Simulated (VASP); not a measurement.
# Lattice vibrations of EuF2, part 5 of 5

Aim: the phonon dispersion and thermal properties of EuF2. The start is a cell from a database of measured crystal structures.

VASP 6.6.1; PBEsol, 4f electrons in the core; plane waves and PAW (Eu_2, F).

Still holding for the runs below: The data set Eu_2 holds the 4f electrons frozen in the core, so no f bands or f moments appear.

So far. Step 3 (Relax the host again, on a new basis): The start already met the threshold, so nothing moved. Step 4 (Tight relaxation): The run ended after 3 ionic steps, 0.001 eV below its first step, once forces and stress met EDIFFG = -0.002.

The database entry behind the starting cell differs from later determinations by our own check (about 0.8 % short), so it need not match the best structure at ambient conditions.

## Step 6: Force constants in the supercell (continued)

With the long-range dipole term. Phonon branches along the path, in cm⁻¹:

```
          point  branch 1  branch 2  branch 3  branch 4  branch 5  branch 6  branch 7  branch 8  branch 9
              Γ         0         0         0       245       245       349       349       349       408
0.53 of the way        85        85       137       244       244       277       339       339       409
              X       109       109       179       196       249       249       328       328       412
0.47 of the way       113       119       171       204       244       262       320       338       401
              W       118       146       146       218       232       295       295       366       373
0.47 of the way       112       138       156       215       240       280       310       352       383
              K       105       137       160       212       256       264       325       337       389
0.47 of the way        81        95       136       239       290       303       312       344       379
              Γ         0         0         0       245       245       349       349       349       408
0.53 of the way        69        69       125       267       267       324       326       326       385
              L        82        82       172       280       280       300       314       314       366
0.53 of the way        95       116       164       243       268       278       319       343       370
              U       105       137       160       212       256       264       325       337       389
0.47 of the way       111       137       157       214       242       278       312       350       385
              W       118       146       146       218       232       295       295       366       373
0.47 of the way       100       122       162       240       252       290       308       354       368
              L        82        82       172       280       280       300       314       314       366
0.53 of the way        95       116       164       243       268       278       319       343       370
              K       105       137       160       212       256       264       325       337       389
      jump to U       105       137       160       212       256       264       325       337       389
0.53 of the way       108       117       175       200       250       252       327       330       406
              X       109       109       179       196       249       249       328       328       412
```

The phonon branches as a text plot (rows in cm⁻¹):

```
    403 |***********           ******                         ***
    386 |           ** ***   **      **       ****          **
    369 |             *   ***          *******    **********
    352 |***        ** *  **** *****            **  **
    335 | **********    **    ***   ***    *****      ** ********
    318 |          **  ***** **       ***********    **********
    300 |   *        **     **          ***      ****   *
    283 |    *       ***  ****          *****   **   *******
    266 |     *    **   ***   **     ***   *****      ** ******
    249 |***********   **     *******       *  **   **     *  ***
    232 |      *    ***    ***               *   ****       *
    215 |           *******                   ******         **
    197 |       ****                                           **
    180 |       ****                                    *      **
    163 |      *    *  **               *********   **** ******
    146 |     *      *** ****          *      *  ***         *
    129 |    *      *   *  * *        *      * **   *       * *
    112 |   *   **********  * *             * ********     * ****
     94 |     **          **** *     *     ***       *** ****
     77 |  * *               **        ****            ***
     60 | * *                 ***   ***
     43 | **                    *   *
     26 |*                       * *
      9 |*                       **
         Γ       X    W  K        Γ      L     U  W     L   K|U X
```

The phonon density of states has structure finer than the step of the table below, so its rows give means over 10 cm⁻¹, whole bins alone (the curve runs from -41.2 to 453 cm⁻¹). Peaks (cm⁻¹: height): 107.1: 0.0475, 161.5: 0.0480, 247.9: 0.0692, 314.7: 0.0491, 341.9: 0.0749, 366.6: 0.0399.

Phonon density of states against frequency; means over each step:

frequency (cm⁻¹), phonon density of states (states/cm⁻¹/cell) and a bar:
```
        0     0.0000 
       10     0.0001 
       20     0.0004 
       30     0.0010 #
       40     0.0020 #
       50     0.0036 ##
       60     0.0062 ###
       70     0.0110 #####
       80     0.0237 ############
       90     0.0377 ##################
      100     0.0432 #####################
      110     0.0395 ###################
      120     0.0209 ##########
      130     0.0187 #########
      140     0.0149 #######
      150     0.0220 ###########
      160     0.0400 ####################
      170     0.0138 #######
      180     0.0014 #
      190     0.0000 
      200     0.0023 #
      210     0.0071 ###
      220     0.0131 ######
      230     0.0163 ########
      240     0.0364 ##################
      250     0.0566 ############################
      260     0.0397 ###################
      270     0.0364 ##################
      280     0.0367 ##################
      290     0.0311 ###############
      300     0.0155 ########
      310     0.0340 #################
      320     0.0401 ####################
      330     0.0388 ###################
      340     0.0615 ##############################
      350     0.0271 #############
      360     0.0084 ####
      370     0.0316 ###############
      380     0.0235 ###########
      390     0.0198 ##########
      400     0.0181 #########
      410     0.0074 ####
      420     0.0000
```

The heat capacity at constant volume by temperature:

```csv
temperature (K),heat capacity at constant volume (J/K/mol of atoms)
0,0
50,4.05
100,10.9
150,16.1
200,19.1
250,20.9
275,21.5
325,22.4
375,23.0
425,23.4
475,23.7
525,23.9
575,24.1
625,24.2
675,24.3
725,24.4
750,24.4
800,24.5
850,24.5
900,24.6
950,24.6
1000,24.7
```

Vibrational entropy against temperature:

```
temperature (K)  vibrational entropy (J/K/mol of atoms)
              0                                       0
             50                                    1.80
            100                                    6.74
            150                                    12.2
            200                                    17.3
            250                                    21.8
            275                                    23.8
            325                                    27.5
            375                                    30.7
            425                                    33.6
            475                                    36.2
            525                                    38.6
            575                                    40.8
            625                                    42.8
            675                                    44.7
            725                                    46.4
            750                                    47.2
            800                                    48.8
            850                                    50.3
            900                                    51.7
            950                                    53.0
           1000                                    54.3
```

## Step 7: Outcome

| Quantity | Value |
| --- | --- |
| highest frequency | 412 cm⁻¹ |
| lowest frequency | 1.7e-6 cm⁻¹ |
| zero point energy | 45.0 meV/atom |
| heat capacity 300 | 22.0 J/K/mol of atoms |
| entropy 300 | 25.7 J/K/mol of atoms |

In words: The spectrum reaches 412 cm⁻¹, and its lowest point lies at 0 cm⁻¹. No mode is imaginary, so the structure is a local minimum as far as this supercell can tell. Frequencies between the wave vectors that fit the supercell are interpolated. The relaxed cell's volume lies -16.3 % from the database cell's, so the frequencies belong to that other cell.

Measured cost of this study's runs, whether or not they are used above (VASP, PBEsol, EuF2), all on 4 MPI ranks of AMD EPYC 7R43 (Zen 3), shared host:

| run | atoms | k-mesh | cutoff | runs | wall time |
| --- | --- | --- | --- | --- | --- |
| cell relaxation | 3 | 6×6×6 | 520 eV | 2 | 7.2 to 17 s each |
| cell relaxation | 3 | 8×8×8 | 480 eV | 1 | 24 s |
| dielectric response | 3 | 8×8×8 | 480 eV | 1 | 1.9 min |
| finite displacements | 24 | 3×3×3 | 480 eV | 1 | 12 min |

[Lines on the potential files, build, host, timing and source positions are cut from VASP's logs without a mark.]

[Logs are printed without paths, hosts, clocks, repeated set-up lines and the standing remarks that a program may print on its own settings, such as how far it seeks lower states.]

[Hosts, paths, dates, database ids (printed as entryN), source tags and the programs' standing remarks are cut or masked in the printed files.]

[Runs that stopped without an error message from VASP are left out.]
